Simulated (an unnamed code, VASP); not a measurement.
# Cross-check of RbCl between VASP and the unnamed code

Wanted: the spread between two codes on one cell, functional and k mesh.

Calculated with the unnamed code; plane waves, with VASP 6.6.1 beside it; single point at LDA.

## 1. Starting point

Symmetry: Pm-3m, No. 221, cubic system. The conventional cell has a = 3.740 Å, b = 3.740 Å, c = 3.740 Å, α = 90.00°, β = 90.00°, γ = 90.00°. Nearest to Rb lie 8 Cl at 3.24 Å. Nearest to Cl lie 8 Rb at 3.24 Å. Farther neighbours and most contacts between anions are not listed.

Coordinates:

```xyz
2
Lattice="3.7400 0.0000 0.0000 0.0000 3.7400 0.0000 0.0000 0.0000 3.7400" Properties=species:S:1:pos:R:3 pbc="T T T"
Rb    0.0000    0.0000    0.0000
Cl    1.8700    1.8700    1.8700
```

## 2. VASP: single point, LDA

A single point gives forces, pressure and levels at one fixed geometry, so differences don't come from the geometry; what else differs is listed under the comparison.

Lines of VASP's logs that name or quote its potential files are left out.

Contents of INCAR:

```
SYSTEM = RbCl
PREC = Accurate
ENCUT = 400
EDIFF = 1E-07
NELM = 100
ISMEAR = 0
SIGMA = 0.01
LREAL = .FALSE.
ALGO = Normal
GGA = CA
NBANDS = 14
LORBIT = 11
LWAVE = .FALSE.
LCHARG = .FALSE.
KPAR = 4
```

Contents of POSCAR:

```
RbCl
1.0
    3.7400000000      0.0000000000      0.0000000000
    0.0000000000      3.7400000000      0.0000000000
    0.0000000000      0.0000000000      3.7400000000
Rb Cl
1 1
Direct
    0.0000000000      0.0000000000      0.0000000000
    0.5000000000      0.5000000000      0.5000000000
```

Contents of KPOINTS:

```
Automatic mesh
0
Gamma
5 5 5
0 0 0
```

Potentials, in the order of the species: Rb_sv and Cl (PBE family, release 64).

Command:

```console
> mpirun -np 4 vasp_std
```

Numbers of over 12 decimals in the logs are rounded to 6 here.

Log:

```text
[banner, memory and clock lines left out]
running    4 mpi-ranks, on    1 nodes
 distrk:  each k-point on    1 cores,    4 groups
 distr:  one band on    1 cores,    1 groups

 POSCAR found type information on POSCAR RbCl
 POSCAR found :  2 types and       2 ions
|                                                                             |
|               ----> ADVICE to this user running VASP <----                  |
|                                                                             |
|     You enforced a specific xc type in the INCAR file but a different       |
|     [... a line on the potential file left out ...]
|     I HOPE YOU KNOW WHAT YOU ARE DOING!                                     |
|                                                                             |

 LDA part: xc-table for (Slater(with rela. corr.)+CA(PZ))
 , standard interpolation
 POSCAR, INCAR and KPOINTS ok, starting setup
 FFT: planning ... GRIDC
 FFT: planning ... GRID_SOFT
 FFT: planning ... GRID
 WAVECAR not read
 entering main loop
       N       E                     dE             d eps       ncg     rms          rms(c)
DAV:   1     0.628874753680E+02    0.62887E+02   -0.61637E+03   280   0.835E+02
DAV:   2    -0.433989943507E+01   -0.67227E+02   -0.64074E+02   416   0.170E+02
DAV:   3    -0.755870609117E+01   -0.32188E+01   -0.32120E+01   354   0.368E+01
DAV:   4    -0.762282758961E+01   -0.64121E-01   -0.64116E-01   394   0.557E+00
DAV:   5    -0.762350921678E+01   -0.68163E-03   -0.68162E-03   368   0.481E-01    0.358E+00
DAV:   6    -0.736367143493E+01    0.25984E+00   -0.27873E-01   328   0.353E+00    0.261E+00
DAV:   7    -0.732702810249E+01    0.36643E-01   -0.77872E-02   358   0.194E+00    0.138E+00
DAV:   8    -0.732321838741E+01    0.38097E-02   -0.12220E-02   364   0.686E-01    0.124E-01
DAV:   9    -0.732302599446E+01    0.19239E-03   -0.61485E-04   352   0.164E-01    0.691E-02
DAV:  10    -0.732303142712E+01   -0.54327E-05   -0.12222E-04   376   0.716E-02    0.172E-02
DAV:  11    -0.732303266184E+01   -0.12347E-05   -0.24773E-06   334   0.110E-02    0.695E-03
DAV:  12    -0.732303262529E+01    0.36550E-07   -0.96695E-07   334   0.777E-03
   1 F= -.73230326E+01 E0= -.73230326E+01  d E =-.280108E-68
```

Hardware: 4 MPI ranks of AMD EPYC 7R43 (Zen 3), shared host.

From OUTCAR (step 2):

```text
ion  position               nearest neighbor table
   1  0.000  0.000  0.000-   2 3.24   2 3.24   2 3.24   2 3.24   2 3.24   2 3.24   2 3.24   2 3.24

  LATTYP: Found a simple cubic cell.
 ALAT       =     3.7400000000

 Subroutine GETGRP returns: Found 48 space group operations
 (whereof 48 operations were pure point group operations)

The static configuration has the point symmetry O_h .

 Found     10 irreducible k-points:

   k-points           NKPTS =     10   k-points in BZ     NKDIM =     10   number of bands    NBANDS=     14

   dimension x,y,z NGX =    24 NGY =   24 NGZ =   24
   dimension x,y,z NGXF=    48 NGYF=   48 NGZF=   48

   ENCUT  =  400.0 eV  29.40 Ry    5.42 a.u.   6.10  6.10  6.10*2*pi/ulx,y,z

   NELECT =      16.0000    total number of electrons

 k-points in reciprocal lattice and weights: Automatic mesh
   0.00000000  0.00000000  0.00000000       0.008
   0.20000000  0.00000000  0.00000000       0.048
   0.40000000  0.00000000  0.00000000       0.048
   0.20000000  0.20000000  0.00000000       0.096
   0.40000000  0.20000000  0.00000000       0.192
   0.40000000  0.40000000  0.00000000       0.096
   0.20000000  0.20000000  0.20000000       0.064
   0.40000000  0.20000000  0.20000000       0.192
   0.40000000  0.40000000  0.20000000       0.192
   0.40000000  0.40000000  0.40000000       0.064

 average (electrostatic) potential at core
       1 -36.3621       2 -93.0196

 E-fermi :  -0.1196

 k-point     1 :       0.0000    0.0000    0.0000
  band No.  band energies     occupation
    ...
      4      -8.3013      2.00000
      5      -8.3013      2.00000
      6      -0.2486      2.00000
      7      -0.2486      2.00000
      8      -0.2486      2.00000
      9       5.1322      0.00000
     10       5.5565      0.00000
     11       5.5565      0.00000
     12      11.1655      0.00000
     13      11.1655      0.00000
    ...

 k-point     2 :       0.2000    0.0000    0.0000
  band No.  band energies     occupation
    ...
      4      -8.2571      2.00000
      5      -8.2571      2.00000
      6      -1.0450      2.00000
      7      -0.3271      2.00000
      8      -0.3271      2.00000
      9       5.9222      0.00000
     10       6.1869      0.00000
     11       6.6645      0.00000
     12      10.9353      0.00000
     13      10.9353      0.00000
    ...

 k-point     3 :       0.4000    0.0000    0.0000
  band No.  band energies     occupation
    ...
      4      -8.1833      2.00000
      5      -8.1833      2.00000
      6      -2.0283      2.00000
      7      -0.4608      2.00000
      8      -0.4608      2.00000
      9       6.8603      0.00000
     10       8.0882      0.00000
     11       8.5319      0.00000
     12       9.8962      0.00000
     13      10.9237      0.00000
    ...

  Total        0.3908609      0.3908609      0.3908609      0.0000000      0.0000000      0.0000000
  in kB       11.9706586     11.9706586     11.9706586      0.0000000      0.0000000      0.0000000
  external PRESSURE =      11.9706586 kB  Pullay stress =       0.0000000 kB

  energy-cutoff  :      400.00
  volume of cell :       52.31
      direct lattice vectors                 reciprocal lattice vectors
     3.740000000  0.000000000  0.000000000     0.267379679  0.000000000  0.000000000
     0.000000000  3.740000000  0.000000000     0.000000000  0.267379679  0.000000000
     0.000000000  0.000000000  3.740000000     0.000000000  0.000000000  0.267379679

 POSITION                                       TOTAL-FORCE (eV/Angst)
 -----------------------------------------------------------------------------------
      0.00000      0.00000      0.00000         0.000000      0.000000      0.000000
      1.87000      1.87000      1.87000         0.000000      0.000000      0.000000
 -----------------------------------------------------------------------------------
    total drift:                                0.000000      0.000000     -0.000000

  FREE ENERGIE OF THE ION-ELECTRON SYSTEM (eV)
  ---------------------------------------------------
  free  energy   TOTEN  =        -7.3230326253 eV

  energy  without entropy=       -7.3230326253  energy(sigma->0) =       -7.32303263

 total charge
# of ion       s       p       d       tot
------------------------------------------
    1        1.938   5.359   0.036   7.334
    2        1.574   3.519   0.000   5.093
--------------------------------------------------
tot          3.513   8.878   0.036  12.427

[... 3 further parts left out ...]
```

The run ends at a pressure of 1.20 GPa.

## 3. The unnamed code: single point, LDA

The unnamed code runs on its default PAW (the set named soft_2) files.

The same cell, functional (in two slightly different forms), mesh and smearing now go to the unnamed code, which takes its cutoff from its data sets.

Contents of input.yaml:

```yaml
crystal:
  lattice:
    - [3.74, 0.0, 0.0]
    - [0.0, 3.74, 0.0]
    - [0.0, 0.0, 3.74]
  atoms:
    - { symbol: Rb, position: [0.0, 0.0, 0.0] }
    - { symbol: Cl, position: [0.5, 0.5, 0.5] }
hamiltonian:
  xc: lda
  pseudopotentials: { kind: paw }
kpoints:
  mp_grid: { grid: [5, 5, 5] }
scf:
  occupations: { method: gaussian, width: 0.01 }
  n_extra_bands: 4
output:
  forces: true
  stress: true
  eigenvalues: true
```

Command:

```console
> dft run input.yaml --threads 2 --pin off --max-ram 4608MiB --backend cpu --events-out ev --progress --plain --runs-dir out
```

Log:

```text
scf.n_extra_bands = 4 over 8 filled bands (N_el = 16.0): the run solves 12 bands
Engine: dft, aarch64-unknown-linux-gnu
Pseudopotentials: kind: paw
Pseudopotential: Rb, paw, valence charge 9, recommended cutoff 420 eV (normal), Rb.paw
Pseudopotential: Cl, paw, valence charge 7, recommended cutoff 420 eV (normal), Cl.paw
Functional definition: SPW92
  exchange = slater_x
  correlation = pw_c
Crystal: 2 atoms, lattice volume = 52.314 Å³
Basis set: ecut = 420 eV, 1021 PW (Γ)
Bands: 12, of which v1, the nominal top of the filled ones, is band 8 counted from 1 (7 counted from 0)
Symmetry: 48 space group operations
Space group: Pm-3m (ITA 221), of the structure as read, at distance tolerance 3.7e-5 Å
k-points: 10 of 125
Non-local potential: Rb, projectors of the file, l = 0: 3, l = 1: 2, l = 2: 2
Non-local potential: Cl, projectors of the file, l = 0: 2, l = 1: 2, l = 2: 2
PAW form: soft (Blöchl's): semilocal exchange-correlation on the pseudo side does not see the compensation charge
PAW frozen core: Rb, regenerated for the run's functional, and the local potential with it (the file was generated under x = pbe(κ = 0.804, μ = 0.219515), c = pbe(β = 0.066725))
PAW frozen core: Cl, regenerated for the run's functional, and the local potential with it (the file was generated under x = pbe(κ = 0.804, μ = 0.219515), c = pbe(β = 0.066725))
PAW one-centre angular grid: Rb, 110 points (default); XC on 64 Gauss nodes
PAW one-centre angular grid: Cl, 110 points (default); XC on 64 Gauss nodes
Initial density: superposition of atomic densities (neutral atoms: chi_scale 0, normalization atom), corrected by the library's trained network
Initial wavefunctions: pseudopotential atomic-orbital guess
Functional: x = slater, c = lda
SCF iter   1: F=—  HF=-4218.751722 eV  |F-HF|=—  |Δ(HF+E_count)|=         —  Δρ=6.61e-3  dr2=2.37e-2  ethr=1.77e-3  ⟨swp⟩=8.1  Hψ=854  notcnv=0
preconditioner: auto → none  [insulator: Δε(μ)=5.234 eV  Ē_g=13.996 eV  σ=0.010 eV  W_gap=1.00  n_scr=6 (ndim 8)  ℏωp=19.2 eV  f_vac=0.000  D(μ)=0.00/eV (n_scr^D=0)  ε∞_Penn≈2.9]
SCF iter   2: F=—  HF=-4218.745647 eV  |F-HF|=—  |Δ(HF+E_count)|=   6.07e-3  Δρ=2.97e-3  dr2=2.29e-3  ethr=1.48e-4  ⟨swp⟩=2.9  Hψ=285  notcnv=0
SCF iter   3: F=—  HF=-4218.745129 eV  |F-HF|=—  |Δ(HF+E_count)|=   5.18e-4  Δρ=1.25e-3  dr2=4.33e-4  ethr=1.43e-5  ⟨swp⟩=2.3  Hψ=193  notcnv=0
SCF iter   4: F=—  HF=-4218.745039 eV  |F-HF|=—  |Δ(HF+E_count)|=   9.00e-5  Δρ=4.43e-5  dr2=3.10e-7  ethr=2.71e-6  ⟨swp⟩=1.0  Hψ=120  notcnv=0
SCF iter   5: F=—  HF=-4218.745045 eV  |F-HF|=—  |Δ(HF+E_count)|=   6.26e-6  Δρ=1.15e-5  dr2=1.51e-8  ethr=1.94e-9  ⟨swp⟩=3.4  Hψ=257  notcnv=0
SCF iter   6: F=-4218.745045 eV  HF=-4218.745045 eV  |F-HF|=1.08e-9  |Δ(HF+E_count)|=   2.40e-9  Δρ=1.96e-6  dr2=1.61e-9  ethr=9.41e-11  ⟨swp⟩=2.7  Hψ=439  notcnv=0
SCF 1 converged in 6 iterations: F = -4218.745045 eV  dr2 = 1.61e-9
  greatest PAW one-centre occupation: 0.973 electrons in one spin orbital (limit 2), on the Rb atom at site 0 (counted from 0), in its partial waves of l = 0
SCF converged after 6 iterations
Free energy (F): -4218.745045 eV
Harris-Foulkes:  -4218.745045 eV  (|F-HF|=1.08e-9)
Internal energy: -4218.745045 eV  (E = F + TS)
E sigma→0 (E₀):  -4218.745045 eV
Fermi energy:    6.341188 eV
--- Per-component energies (eV) ---
  E_band       = -68.676341
  E_kinetic    = 356.334702
  E_local      = -651.735343  (includes V_loc(G=0)·N_el)
  E_nonlocal   = 207.711903
  E_hartree    = 158.510213
  E_xc         = -236.543872
  E_vxc        = -259.886245  (∫ρ·V_xc dr)
  E_paw        = -3148.900685  (= ΣΔE_a)
  E_vpaw       = -38.121394  (= ΣTr[D̂ρ^β])
  E_aug_tail   = 0.000098  (compensation charges beyond the density's cutoff)
  E_ewald      = -904.583813
  E_core_change = 0.461751  (= ΣΔE_core)
  E_smearing   = -0.000000  (= −TS)
  E_closure    = -0.000000  (closes the sum)
  Σ components = -4218.745045   (vs F -4218.745045, Δ=0.00e0)
--- Forces (eV/Å), atoms counted from 1 ---
  atom   1  Rb    -0.00000000     0.00000000     0.00000000
  atom   2  Cl     0.00000000    -0.00000000     0.00000000
  max |Σ_I F_I| component: 2.63e-30 eV/Å
--- Stress (GPa, compression-positive) ---
        1.059974       0.000000       0.000000
        0.000000       1.059974       0.000000
        0.000000      -0.000000       1.059974
  P = ⅓ Tr σ = 1.0600 GPa (10.600 kbar)
--- Band table (eV; the first three rows and the last of 10) ---
  k-point 0: bands = [... 4 lower, -4.3978, 3.6560, 3.6560, 3.6560, 9.0201, 9.4699, 9.4699, 15.0318]
  k-point 1: bands = [... 4 lower, -4.3537, 2.8621, 3.5790, 3.5790, 9.8351, 10.0759, 10.5702, 14.8086]
  k-point 2: bands = [... 4 lower, -4.2804, 1.8823, 3.4479, 3.4479, 10.7826, 11.9801, 12.4246, 13.6829]
  k-point 9: bands = [... 4 lower, -4.8647, 2.2222, 2.2222, 2.4246, 12.3658, 13.1739, 13.1739, 14.1343]
```

Wall time 0.79 s (2 threads of Arm Neoverse N1, shared host); peak memory 0.24 GiB.

The run ends at a pressure of 1.06 GPa.

## 4. Side by side

Known differences besides the potentials themselves: the two LDA forms differ slightly; the cutoff is 420 eV in the unnamed code and 400 eV in VASP; the unnamed code makes its cores anew for this functional, VASP keeps those of its PBE data sets; VASP's log shows a relativistic correction to its local exchange, the unnamed code's none. Total energies have different zeros and are not compared.

Both answers:

```csv
quantity,unnamed code,VASP,difference
pressure (GPa),1.06,1.20,-0.14
gap on the k mesh (eV),5.358,5.374,-0.017
```

A gap on the mesh is an upper bound, since the band edges may lie between its points.

## 5. Results

```
difference in gap on the k mesh (single point, LDA) : -0.017 eV
```

In words: The difference in gap on the k mesh is -0.017 eV (single point, LDA), within the 0.08 eV picked in this series as the mark of a large difference. How closely two codes agree says nothing of how well the functional describes the real material.

[Lines on the potential files, build, host, timing and source positions are cut from VASP's logs without a mark.]

[Logs are printed without paths, hosts, clocks, repeated set-up lines and the standing remarks that a program may print on its own settings, such as how far it seeks lower states.]

[Hosts, paths, dates, database ids (printed as entryN), source tags and the programs' standing remarks are cut or masked in the printed files.]
